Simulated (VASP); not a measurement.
# InP (P1) in VASP: a series of runs, part 2 of 2

VASP 6.6.1. The steps go on from the part before.

## Step 3: Single point, PBEsol (dynamics (nve) at 800 K, volume x 1.02, from the last frame before)

INCAR

```
SYSTEM = InP
  PREC = Accurate
  ENCUT = 520
  EDIFF = 1E-7
  ISMEAR = -1
  SIGMA = 0.0689
  LREAL = Auto
  LASPH = .True.
  NELM = 100
  ALGO = Normal
  ISIF = 2
  LWAVE = .False.
  LCHARG = .True.
  GGA = PS
  LELF = .True.
  LVHAR = .True.
  NBANDS = 86
```

KPOINTS

```
Automatic mesh
0
Gamma
  2 2 2
  0.5 0.5 0.5
```

POSCAR

```
InP
1.0
    0.0000000000      5.7478156716     -5.7478156716
   -5.7478156716      0.0000000000     -5.7478156716
   -5.7478156716      5.7478156716      0.0000000000
In P
8 8
Direct
    0.4843114600      0.5145935724     -0.0134621575
   -0.0221892119      0.4821775190      0.0325837693
    0.4687403274      0.0374561420      0.0020835741
    0.0002585330      0.0014553355     -0.0120332669
    0.5127692272      0.5103145556      0.4851505614
    0.0193031590      0.4991196941      0.5086250442
    0.4762366534     -0.0021431620      0.5104237275
    0.0291444628     -0.0369103695      0.5169170638
    0.8197314022      0.7478731479      0.2125449162
    0.2703000738      0.7910017057      0.2305037384
    0.7148518211      0.2821559689      0.2466127275
    0.3019804564      0.2573443695      0.2260804929
    0.7492526285      0.7410338541      0.7396303645
    0.2950779212      0.7130941099      0.7184410106
    0.7634281875      0.2084377037      0.7390632795
    0.2018698174      0.2365828304      0.7748464381
```

Potentials or basis: VASP PAW PBE potentials, release 64 (In_d, P).

Launch:

```console
$ cat potpaw_PBE.64/In_d/POTCAR potpaw_PBE.64/P/POTCAR > POTCAR
$ mpirun -np 1 vasp_std > vasp.out
```

OUTCAR:

```text
SYSTEM = InP
   PREC = Accurate
   ENCUT = 520
   EDIFF = 1E-7
   ISMEAR = -1
   LREAL = Auto
   LASPH = .True.
   NELM = 100
   ISIF = 2
   GGA = PS

 ion  position               nearest neighbor table
   1  0.484  0.515  0.987-  12 2.55  14 2.66  11 2.82  13 2.83  10 3.02  15 3.19   3 3.88   7 3.90
                             4 3.95   5 3.98
   2  0.978  0.482  0.033-   9 2.64  11 2.68  16 2.90  13 3.01  12 3.04  14 3.19   5 3.73   3 3.81
                             4 4.01
   3  0.469  0.037  0.002-  10 2.57  12 2.59  15 2.73  16 2.87  13 3.22   9 3.28   2 3.81   1 3.88
                             8 3.91   7 4.01   4 4.02
   4  0.000  0.001  0.988-   9 2.51  16 2.51  15 2.81  10 2.97  11 3.10  14 3.21   7 3.88   8 3.88
                             1 3.95   6 3.98   2 4.01   3 4.02
   5  0.513  0.510  0.485-  14 2.51  11 2.69  10 2.87  15 2.93   9 3.14  16 3.36   2 3.73   8 3.81
                             7 3.93   6 3.96   1 3.98
   6  0.019  0.499  0.509-  16 2.62  13 2.73   9 2.88  12 3.02  10 3.13  15 3.16   8 3.85   7 3.91
                             5 3.96   4 3.98
   7  0.476  0.998  0.510-  12 2.68  14 2.72  13 2.89  16 2.90  11 3.01   9 3.21   8 3.76   4 3.88
                             1 3.90   6 3.91   5 3.93   3 4.01
[... 225 lines left out ...]
      5      -8.5645      2.00000
      6      -8.5315      2.00000
[... 1381 lines left out ...]
     83       9.3386      0.00000
     84       9.4845      0.00000
 [bands above 84 left out]

------------------------ aborting loop because EDIFF is reached ----------------------------------------

  FORCE on cell =-STRESS in cart. coord.  units (eV):
  Direction    XX          YY          ZZ          XY          YZ          ZX
  --------------------------------------------------------------------------------------
  -------------------------------------------------------------------------------------
  Total      -13.9852458    -16.5525303    -11.2952884      0.7856553     -0.9407190      0.4207135
  in kB      -58.9986665    -69.8291061    -47.6507140      3.3143941     -3.9685512      1.7748374
  external PRESSURE =     -58.8261622 kB  Pullay stress =       0.0000000 kB

 VOLUME and BASIS-vectors are now :
 -----------------------------------------------------------------------------
  energy-cutoff  :      520.00
  volume of cell :      379.79
      direct lattice vectors                 reciprocal lattice vectors
     0.000000000  5.747815672 -5.747815672     0.086989568  0.086989568 -0.086989568
    -5.747815672  0.000000000 -5.747815672    -0.086989568 -0.086989568 -0.086989568
    -5.747815672  5.747815672  0.000000000    -0.086989568  0.086989568  0.086989568

 POSITION                                       TOTAL-FORCE (eV/Angst)
 -----------------------------------------------------------------------------------
     -8.62823      8.45417     -5.74152        -0.083390      0.668455     -0.806558
     -2.95875      5.80756     -8.39174         0.170059     -0.160293     -0.076475
     -0.22727      2.70621     -2.90952         0.714256      0.140048     -0.593116
     -5.68702      5.68014     -0.00985        -0.297007     -0.072239      0.170389
     -5.72175      5.73586     -5.88050         0.954657      0.046822     -0.112167
     -5.79233      3.03443     -2.97980        -0.131756     -0.890853      0.102609
[... 8 lines left out ...]
     -5.44606      8.63604     -5.58611         0.147909     -0.180597     -0.020426
     -5.81351      5.61399     -2.52015         0.176193      0.386419     -0.570053
 -----------------------------------------------------------------------------------
    total drift:                               -0.003443      0.033228     -0.004695

  FREE ENERGIE OF THE ION-ELECTRON SYSTEM (eV)
  ---------------------------------------------------
  free  energy   TOTEN  =       -68.2388954107 eV

  energy  without entropy=      -68.1403942285  energy(sigma->0) =      -68.18964482
```

stdout:

```text
POSCAR found type information on POSCAR InP
 POSCAR found :  2 types and      16 ions
 scaLAPACK will be used
 -----------------------------------------------------------------------------
|                                                                             |
|                                                                             |
|     You enforced a specific xc type in the INCAR file but a different       |
|     I HOPE YOU KNOW WHAT YOU ARE DOING!                                     |
|                                                                             |
 -----------------------------------------------------------------------------

 LDA part: xc-table for (Slater+PW92), standard interpolation
 POSCAR, INCAR and KPOINTS ok, starting setup
 FFT: planning ... GRIDC
 FFT: planning ... GRID_SOFT
 FFT: planning ... GRID
 WAVECAR not read
 entering main loop
```

Run time: 21 min. Hardware: 1 thread of Intel Xeon 6975P-C (Granite Rapids), shared host; peak memory 0.66 GiB.

Results:

| Property | Result |
| --- | --- |
| Free energy | -68.2389 eV |
| Pressure | -5.9 GPa |
| Largest force | 1.051 eV/Å |
| Band gap on the k mesh | zero (band 72 reaches 5.90 eV, above the bottom of band 73 at 5.74 eV) |

Forces in eV/Å, atoms in the order of the input:
```
In  -0.083  0.668 -0.807
In   0.170 -0.160 -0.076
In   0.714  0.140 -0.593
In  -0.297 -0.072  0.170
In   0.955  0.047 -0.112
In  -0.132 -0.891  0.103
In   0.059  0.553 -0.406
In  -0.302 -0.525  0.375
P   -0.234  0.412  0.589
P    0.126  0.061  0.528
P   -0.206  0.077 -0.053
P   -0.553 -0.314  0.815
P   -0.002 -0.153  0.026
P   -0.539 -0.051  0.033
P    0.148 -0.181 -0.020
P    0.176  0.386 -0.570
```

Stress tensor (GPa, compression positive):
```
-5.90  0.33  0.18
 0.33 -6.98 -0.40
 0.18 -0.40 -4.77
```

Levels at points of the mesh, in eV from the Fermi level:
| k point | band 68 | band 69 | band 70 | band 71 | band 72 | band 73 | band 74 | band 75 | band 76 | band 77 |
| --- | --- | --- | --- | --- | --- | --- | --- | --- | --- | --- |
| (0.25, 0.25, 0.25) | -0.91 | -0.70 | -0.52 | -0.34 | -0.17 | -0.10 | 0.10 | 0.53 | 1.04 | 1.67 |

Caveat: the k points lie up to 0.47 Å⁻¹ apart; the PAW data sets were made with another functional, which shifts forces and pressure a little; spin-orbit coupling is left out, which moves the levels of the heavy elements.

## Step 4: Single point, PBEsol (dynamics (nve) at 800 K, volume x 1.02, from the last frame before)

INCAR

```
SYSTEM = InP
ALGO = Normal
EDIFF = 1E-6
ENCUT = 520
GGA = PS
ISIF = 2
ISMEAR = -1
LASPH = .True.
LCHARG = .False.
LREAL = Auto
LWAVE = .False.
NBANDS = 86
NELM = 100
PREC = Accurate
SIGMA = 0.0689
```

KPOINTS is that of step 3.

POSCAR

```
InP
1.0
    0.0000000000      5.7478156716     -5.7478156716
   -5.7478156716      0.0000000000     -5.7478156716
   -5.7478156716      5.7478156716      0.0000000000
In P
8 8
Direct
    0.4909942596      0.5262166835     -0.0236257576
   -0.0332887328      0.4745302661      0.0460497544
    0.4688657664      0.0533186897     -0.0090608334
   -0.0077613832      0.0016615007     -0.0111106555
    0.5296091896      0.5077911622      0.4691879758
    0.0171078903      0.5074084081      0.5074712146
    0.4743119223     -0.0058522232      0.5162786473
    0.0312717927     -0.0511649150      0.5275784182
    0.8530969468      0.7158408055      0.2289824649
    0.2636287568      0.7851947171      0.2416141330
    0.6985792046      0.3032017030      0.2525577685
    0.2605522838      0.2619896994      0.2547361613
    0.7371802163      0.7423077294      0.7383761489
    0.3014618246      0.7069743068      0.7224219142
    0.7692490944      0.1925249631      0.7122396113
    0.2233429312      0.2404045430      0.7646690936
```

Potentials or basis: VASP PAW PBE potentials, release 64 (In_d, P).

Launch:

```console
$ cat potpaw_PBE.64/In_d/POTCAR potpaw_PBE.64/P/POTCAR > POTCAR
$ mpirun -np 1 vasp_std > vasp.out
```

OUTCAR:

```text
SYSTEM = InP
   EDIFF = 1E-6
   ENCUT = 520
   GGA = PS
   ISIF = 2
   ISMEAR = -1
   LASPH = .True.
   LREAL = Auto
   NELM = 100
   PREC = Accurate

 ion  position               nearest neighbor table
   1  0.491  0.526  0.976-  14 2.58  13 2.66  11 2.80  12 2.86  10 3.03  15 3.45   7 3.77   3 3.88
                             4 3.96   2 3.97
   2  0.967  0.475  0.046-  11 2.56   9 2.58  12 2.93  16 2.97  13 3.10  14 3.30   5 3.50   3 3.78
                             1 3.97   4 3.99
   3  0.469  0.053  0.991-  15 2.65  12 2.73  10 2.74  16 2.74  13 3.25   2 3.78   1 3.88   5 3.99

   4  0.992  0.002  0.989-   9 2.52  16 2.70  15 2.92  10 3.04  14 3.24  11 3.25   8 3.82   7 3.88
                             1 3.96   2 3.99
   5  0.530  0.508  0.469-  11 2.45  14 2.61  15 2.84  10 2.85   9 3.10  16 3.30   2 3.50   8 3.84
                             7 3.94   3 3.99   6 4.02
   6  0.017  0.507  0.507-   9 2.59  16 2.69  13 2.70  12 2.86  10 3.02  15 3.31   8 3.73   7 3.96
                             5 4.02
   7  0.474  0.994  0.516-  14 2.69  12 2.75  13 2.79  16 2.84  11 3.08   9 3.34   8 3.75   1 3.77
                             4 3.88   5 3.94   6 3.96
   8  0.031  0.949  0.528-  15 2.50  10 2.63  14 2.69  13 2.92  12 3.14   6 3.73   7 3.75   4 3.82
                             5 3.84
[... 223 lines left out ...]
      5      -8.5723      2.00000
      6      -8.5600      2.00000
[... 1381 lines left out ...]
     83       9.3321      0.00000
     84       9.5465      0.00000
 [bands above 84 left out]

------------------------ aborting loop because EDIFF is reached ----------------------------------------

  FORCE on cell =-STRESS in cart. coord.  units (eV):
  Direction    XX          YY          ZZ          XY          YZ          ZX
  --------------------------------------------------------------------------------------
  -------------------------------------------------------------------------------------
  Total       -9.7077399    -13.4816588    -13.2568164      1.2790939     -1.3394400      1.1951687
  in kB      -40.9534242    -56.8742157    -55.9256876      5.3960319     -5.6506102      5.0419820
  external PRESSURE =     -51.2511092 kB  Pullay stress =       0.0000000 kB

 VOLUME and BASIS-vectors are now :
 -----------------------------------------------------------------------------
  energy-cutoff  :      520.00
  volume of cell :      379.79
      direct lattice vectors                 reciprocal lattice vectors
     0.000000000  5.747815672 -5.747815672     0.086989568  0.086989568 -0.086989568
    -5.747815672  0.000000000 -5.747815672    -0.086989568 -0.086989568 -0.086989568
    -5.747815672  5.747815672  0.000000000    -0.086989568  0.086989568  0.086989568

 POSITION                                       TOTAL-FORCE (eV/Angst)
 -----------------------------------------------------------------------------------
     -8.63662      8.43416     -5.84674        -0.371689      0.920465      0.361534
     -2.99220      5.82116     -8.28399         0.621637     -0.071138     -0.529370
     -6.00220      8.39069     -3.00142         0.111229      0.166018      0.197122
     -5.69350     11.38716     -5.71275        -0.160098     -0.119411     -0.679151
     -5.61550      5.74090     -5.96279        -0.998853     -0.040579     -0.107571
     -5.83334      3.01518     -3.01482        -0.079579      0.093436     -0.010958
[... 8 lines left out ...]
     -5.20042      8.51532     -5.52810        -0.892994      0.307479     -0.141094
     -5.77698      5.67891     -2.66553        -0.124858     -0.207908      0.425522
 -----------------------------------------------------------------------------------
    total drift:                               -0.024001     -0.018065      0.031273

  FREE ENERGIE OF THE ION-ELECTRON SYSTEM (eV)
  ---------------------------------------------------
  free  energy   TOTEN  =       -68.0753079133 eV

  energy  without entropy=      -67.9871334231  energy(sigma->0) =      -68.03122067
```

stdout:

```text
POSCAR found type information on POSCAR InP
 POSCAR found :  2 types and      16 ions
 scaLAPACK will be used
 -----------------------------------------------------------------------------
|                                                                             |
|                                                                             |
|     You enforced a specific xc type in the INCAR file but a different       |
|     I HOPE YOU KNOW WHAT YOU ARE DOING!                                     |
|                                                                             |
 -----------------------------------------------------------------------------

 LDA part: xc-table for (Slater+PW92), standard interpolation
 POSCAR, INCAR and KPOINTS ok, starting setup
 FFT: planning ... GRIDC
 FFT: planning ... GRID_SOFT
 FFT: planning ... GRID
 WAVECAR not read
 entering main loop
```

Run time: 17 min. Hardware: 1 thread of Intel Xeon 6975P-C (Granite Rapids), shared host; peak memory 0.66 GiB.

Results:

```
Free energy            : -68.0753 eV
Pressure               : -5.1 GPa
Largest force          : 1.554 eV/Å
Band gap on the k mesh : zero (band 72 reaches 5.91 eV, above the bottom of band 73 at 5.79 eV)
```

Forces in eV/Å, atoms in the order of the input:
```
In  -0.372  0.920  0.362
In   0.622 -0.071 -0.529
In   0.111  0.166  0.197
In  -0.160 -0.119 -0.679
In  -0.999 -0.041 -0.108
In  -0.080  0.093 -0.011
In   0.044  0.187 -0.358
In   0.470 -0.346  0.090
P   -0.573 -0.510  0.548
P   -0.042  0.032 -0.131
P    1.405 -0.374  0.547
P    0.350  0.163 -0.099
P    0.120  0.137 -0.230
P    0.121 -0.338  0.116
P   -0.893  0.307 -0.141
P   -0.125 -0.208  0.426
```

Stress tensor (GPa, compression positive):
```
-4.10  0.54  0.50
 0.54 -5.69 -0.57
 0.50 -0.57 -5.59
```

Caveat: the k points lie up to 0.47 Å⁻¹ apart; the PAW data sets were made with another functional, which shifts forces and pressure a little; spin-orbit coupling is left out, which moves the levels of the heavy elements.
